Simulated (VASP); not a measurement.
# NbAs (I4_1md) in VASP: single point with r2SCAN

Aim: the single point of NbAs with r2SCAN.

Program: VASP 6.6.1. These are calculated values, not measurements. Logs are shortened: lines on timing, memory, paths and dates and some standing lists are left out, and cuts for length are marked.

## 1. The cell of the first run

The structure is tetragonal, space group I4_1md (No. 109). Conventional cell: a = 3.458 Å, b = 3.458 Å, c = 11.770 Å, α = 90.00°, β = 90.00°, γ = 90.00°. Nb (site symmetry 2mm) has 6 As at 2.62 to 2.63 Å and 8 Nb at 3.41 to 3.46 Å within 3.5 Å. Within 3.5 Å of As (site symmetry 2mm) lie 6 Nb at 2.62 to 2.63 Å and 8 As at 3.41 to 3.46 Å.

## 2. Single point, r2SCAN

Contents of POSCAR:

```
NbAs
1.0
   -1.7287579617      1.7287579617      5.8849423806
    1.7287579617     -1.7287579617      5.8849423806
    1.7287579617      1.7287579617     -5.8849423806
Nb As
2 2
Direct
   -0.0008763458     -0.0008763458      0.0000000000
    0.7491236542      0.2491236542      0.5000000000
    0.4168763458      0.4168763458      0.0000000000
    0.1668763458      0.6668763458      0.5000000000
```

Contents of INCAR.step1:

```
SYSTEM = NbAs
ALGO = Normal ; EDIFF = 1E-4
ENCUT = 520 ; GGA = PE
ISMEAR = 1 ; LASPH = .TRUE.
LCHARG = .FALSE. ; LREAL = .FALSE.
LWAVE = .TRUE. ; NBANDS = 26
NELM = 100 ; PREC = Accurate
SIGMA = 0.2
```

Contents of INCAR.step2:

```
SYSTEM = NbAs
ALGO = Normal ; EDIFF = 1E-6
ENCUT = 520 ; ISIF = 2
ISMEAR = 1 ; ISTART = 1
LASPH = .TRUE. ; LCHARG = .TRUE.
LELF = .TRUE. ; LMIXTAU = .TRUE.
LREAL = .FALSE. ; LVHAR = .TRUE.
LWAVE = .FALSE. ; METAGGA = R2SCAN
NBANDS = 26 ; NELM = 100
PREC = Accurate ; SIGMA = 0.2
```

Contents of KPOINTS:

```
k-points
0
G
  12 12 12
  0 0 0
```

Potentials or basis: VASP PAW PBE potentials, release 64 (Nb_sv, As).

Launch:

```console
$ cat potpaw_PBE.64/Nb_sv/POTCAR potpaw_PBE.64/As/POTCAR > POTCAR
$ cp INCAR.step1 INCAR
$ mpirun -np 1 vasp_std > vasp.out
$ cp INCAR.step2 INCAR
$ mpirun -np 1 vasp_std > vasp.out
```

OUTCAR:

```text
SYSTEM = NbAs
   EDIFF = 1E-6
   ENCUT = 520
   ISIF = 2
   ISMEAR = 1
   ISTART = 1
   LASPH = .TRUE.
   LREAL = .FALSE.
   METAGGA = R2SCAN
   NELM = 100
   PREC = Accurate

 ion  position               nearest neighbor table
   1  0.999  0.999  0.000-   4 2.62   4 2.62   3 2.63   3 2.63   3 2.63   3 2.63
   2  0.749  0.249  0.500-   3 2.62   3 2.62   4 2.63   4 2.63   4 2.63   4 2.63
   3  0.417  0.417  0.000-   2 2.62   2 2.62   1 2.63   1 2.63   1 2.63   1 2.63
   4  0.167  0.667  0.500-   1 2.62   1 2.62   2 2.63   2 2.63   2 2.63   2 2.63

  LATTYP: Found a body centered tetragonal cell.
 ALAT       =     3.4575159234
 C/A-ratio  =     3.4041447739

  Lattice vectors:

 A1 = (  -1.7287579617,   1.7287579617,   5.8849423806)
 A2 = (   1.7287579617,  -1.7287579617,   5.8849423806)
 A3 = (   1.7287579617,   1.7287579617,  -5.8849423806)

Analysis of symmetry for initial positions (statically):
=====================================================================
 Subroutine PRICEL returns:
 Original cell was already a primitive cell.

 Routine SETGRP: Setting up the symmetry group for a
 body centered tetragonal supercell.

 Subroutine GETGRP returns: Found  8 space group operations
 (whereof  4 operations were pure point group operations)
 out of a pool of 16 trial point group operations.

The static configuration has the point symmetry C_2v.
 The point group associated with its full space group is C_4v.

Analysis of symmetry for dynamics (positions and initial velocities):
=====================================================================
 Subroutine PRICEL returns:
 Original cell was already a primitive cell.

 Routine SETGRP: Setting up the symmetry group for a
 body centered tetragonal supercell.

 Subroutine GETGRP returns: Found  8 space group operations
 (whereof  4 operations were pure point group operations)
 out of a pool of 16 trial point group operations.

The dynamic configuration has the point symmetry C_2v.
 The point group associated with its full space group is C_4v.

 Subroutine INISYM returns: Found  8 space group operations
 (whereof  4 operations are pure point group operations),
 and found     1 'primitive' translations

----------------------------------------------------------------------------------------

                                     Primitive cell

[... 86 lines left out ...]
   ISTART =      1    job   : 0-new  1-cont  2-samecut
   ICHARG =      0    charge: 1-file 2-atom 10-const
   ISPIN  =      1    spin polarized calculation?
   LNONCOLLINEAR =      F non collinear calculations
   LSORBIT =      F    spin-orbit coupling
   LASPH  =      T    aspherical Exc in radial PAW
   ENCUT  =  520.0 eV  38.22 Ry    6.18 a.u.  11.85 11.85 11.85*2*pi/ulx,y,z
   NELM   =    100;   NELMIN=  2; NELMDL=  0     # of ELM steps
   EDIFF  = 0.1E-05   stopping-criterion for ELM
   LREAL  =      F    real-space projection
   EDIFFG = 0.1E-04   stopping-criterion for IOM
   NSW    =      0    number of steps for IOM
   IBRION =     -1    ionic relax: 0-MD 1-quasi-New 2-CG
   NFREE  =      0    steps in history (QN), initial steepest desc. (CG)
   ISIF   =      2    stress and relaxation
   ISYM   =      2    0-nonsym 1-usesym 2-fastsym
   POTIM  = 0.5000    time-step for ionic-motion
   TEBEG  =    0.0;   TEEND  =   0.0 temperature during run
   PSTRESS=    0.0 pullay stress
   NELECT =      36.0000    total number of electrons
   NUPDOWN=      -1.0000    fix difference up-down
   EMIN   =  10.00;   EMAX   =-10.00  energy-range for DOS
   EFERMI =   0.00;   METHOD = LEGACY
   ISMEAR =     1;   SIGMA  =   0.20  broadening in eV -4-tet -1-fermi 0-gaus
   EFERMI_NEDOS =   21; number of points for ismear=-14 and -15
   IALGO  =     38    algorithm
   IMIX   =      4    mixing-type and parameters
     AMIX     =   0.40;   BMIX     =  1.00
     AMIX_MAG =   1.60;   BMIX_MAG =  1.00
  volume/ion in A,a.u.               =      17.59       118.69
  Fermi-wavevector in a.u.,A,eV,Ry     =   1.309440  2.474482 23.328985  1.714632
  Thomas-Fermi vector in A             =   2.440038
   LORBIT       =      0    0 simple, 1 ext, 2 COOP (PROOUT), +10 PAW based schemes
   METAGGA = R2SCAN    functional components
   LHFCALC =     F    Hartree Fock is set to
   AEXX    =    0.0000 exact exchange contribution
   IVDW    =     0    specifies the selected vdW correction
   LEPSILON=     F    determine dielectric tensor
   LRPA    =     F    only Hartree local field effects (RPA)
 non-spin polarized calculation
 Methfessel and Paxton  Order N= 1 SIGMA  =   0.20
  energy-cutoff  :      520.00
  volume of cell :       70.35
 maximum number of plane-waves:      1915
   NGX = 23   NGY = 23   NGZ = 23

 number of electron      36.0000000 magnetization

 Free energy of the ion-electron system (eV)
  ---------------------------------------------------
  ext. energy  EPLUGINS =         0.00000000
  ---------------------------------------------------
  free energy    TOTEN  =       -82.26894999 eV

  energy without entropy =      -82.27058127  energy(sigma->0) =      -82.26949375

 E-fermi :   9.5021     XC(G=0): -12.5891

 val. band max:        9.4969794995   @ k =  -0.1667   0.3333   0.1667
 cond. band min:       9.5160723051   @ k =  -0.2500   0.5000   0.2500
 fundamental gap:      0.0190928056
 Fermi energy:         9.5021488023

 k-point     1 :       0.0000    0.0000    0.0000
  band No.  band energies     occupation
      1     -47.5641      2.00000
      2     -47.5350      2.00000
      3     -23.0672      2.00000
      4     -22.9510      2.00000
      5     -22.9510      2.00000
      6     -22.8016      2.00000
[... 685 lines left out ...]
     25      13.8297      0.00000
     26      15.7211      0.00000

 [... further k-points ...]
[... 5 lines left out ...]
  --------------------------------------------------------------------------------------
  -------------------------------------------------------------------------------------
  Total       -0.0406595     -0.0406595     -0.0516633      0.0000000      0.0000000      0.0000000
  in kB       -0.9259798     -0.9259798     -1.1765823      0.0000000      0.0000000      0.0000000
  external PRESSURE =      -1.0095139 kB  Pullay stress =       0.0000000 kB

 VOLUME and BASIS-vectors are now :
 -----------------------------------------------------------------------------
  energy-cutoff  :      520.00
  volume of cell :       70.35
      direct lattice vectors                 reciprocal lattice vectors
    -1.728757962  1.728757962  5.884942381     0.000000000  0.289224988  0.084962599
     1.728757962 -1.728757962  5.884942381     0.289224988  0.000000000  0.084962599
     1.728757962  1.728757962 -5.884942381     0.289224988  0.289224988  0.000000000

 POSITION                                       TOTAL-FORCE (eV/Angst)
 -----------------------------------------------------------------------------------
      0.00000      0.00000     11.75957        -0.000000      0.000000      0.000474
      0.00000      1.72876      2.93216         0.000000     -0.000000      0.000474
      0.00000      0.00000      4.90659        -0.000000      0.000000     -0.000474
      1.72876     -0.00000      1.96412         0.000000     -0.000000     -0.000474
 -----------------------------------------------------------------------------------
    total drift:                               -0.000000     -0.000000     -0.000277

  FREE ENERGIE OF THE ION-ELECTRON SYSTEM (eV)
  ---------------------------------------------------
  free  energy   TOTEN  =       -82.2689499869 eV

  energy  without entropy=      -82.2705812719  energy(sigma->0) =      -82.26949375
```

OUTCAR.step1:

```text
SYSTEM = NbAs
   EDIFF = 1E-4
   ENCUT = 520
   GGA = PE
   ISMEAR = 1
   LASPH = .TRUE.
   LREAL = .FALSE.
   NELM = 100
[... 925 lines left out ...]
      0.00000      1.72876      2.93216        -0.000000      0.000000     -0.020454
      0.00000      0.00000      4.90659        -0.000000      0.000000      0.020454
      1.72876     -0.00000      1.96412         0.000000     -0.000000      0.020454
 -----------------------------------------------------------------------------------
    total drift:                               -0.000000     -0.000000      0.000588

  FREE ENERGIE OF THE ION-ELECTRON SYSTEM (eV)
  ---------------------------------------------------
  free  energy   TOTEN  =       -32.5257057140 eV

  energy  without entropy=      -32.5275475407  energy(sigma->0) =      -32.52631966
```

OSZICAR.step1:

```text
N       E                     dE             d eps       ncg     rms          rms(c)
DAV:   1     0.347276846790E+03    0.34728E+03   -0.18652E+04  8476   0.136E+03
DAV:   2    -0.773266148108E+01   -0.35501E+03   -0.34494E+03 10252   0.486E+02
DAV:   3    -0.326627899400E+02   -0.24930E+02   -0.24469E+02 14904   0.101E+02
DAV:   4    -0.344372415432E+02   -0.17745E+01   -0.17632E+01 13350   0.214E+01
DAV:   5    -0.344778822491E+02   -0.40641E-01   -0.40590E-01 13768   0.351E+00    0.109E+01
DAV:   6    -0.325312383204E+02    0.19466E+01   -0.66517E+00 13064   0.180E+01    0.302E+00
DAV:   7    -0.325314911473E+02   -0.25283E-03   -0.44039E-01 12270   0.374E+00    0.190E+00
DAV:   8    -0.325251387787E+02    0.63524E-02   -0.63799E-02 13252   0.156E+00    0.386E-01
DAV:   9    -0.325254921837E+02   -0.35341E-03   -0.51073E-03 13566   0.496E-01    0.228E-01
DAV:  10    -0.325257197198E+02   -0.22754E-03   -0.11604E-03 10724   0.294E-01    0.289E-02
DAV:  11    -0.325257057140E+02    0.14006E-04   -0.42759E-05  5858   0.598E-02
   1 F= -.32525706E+02 E0= -.32526320E+02  d E =0.184183E-02
```

Wall time 19 min (1 thread of Intel Xeon 6975P-C (Granite Rapids), shared host); peak memory 0.52 GiB.

Results:

```
Free energy            : -82.2689 eV
Pressure               : -0.1 GPa
Band gap on the k mesh : zero (band 18 reaches 9.52 eV, above the bottom of band 19 at 9.47 eV)
```

Caveat: the PAW data sets were made with another functional, which shifts forces and pressure a little.
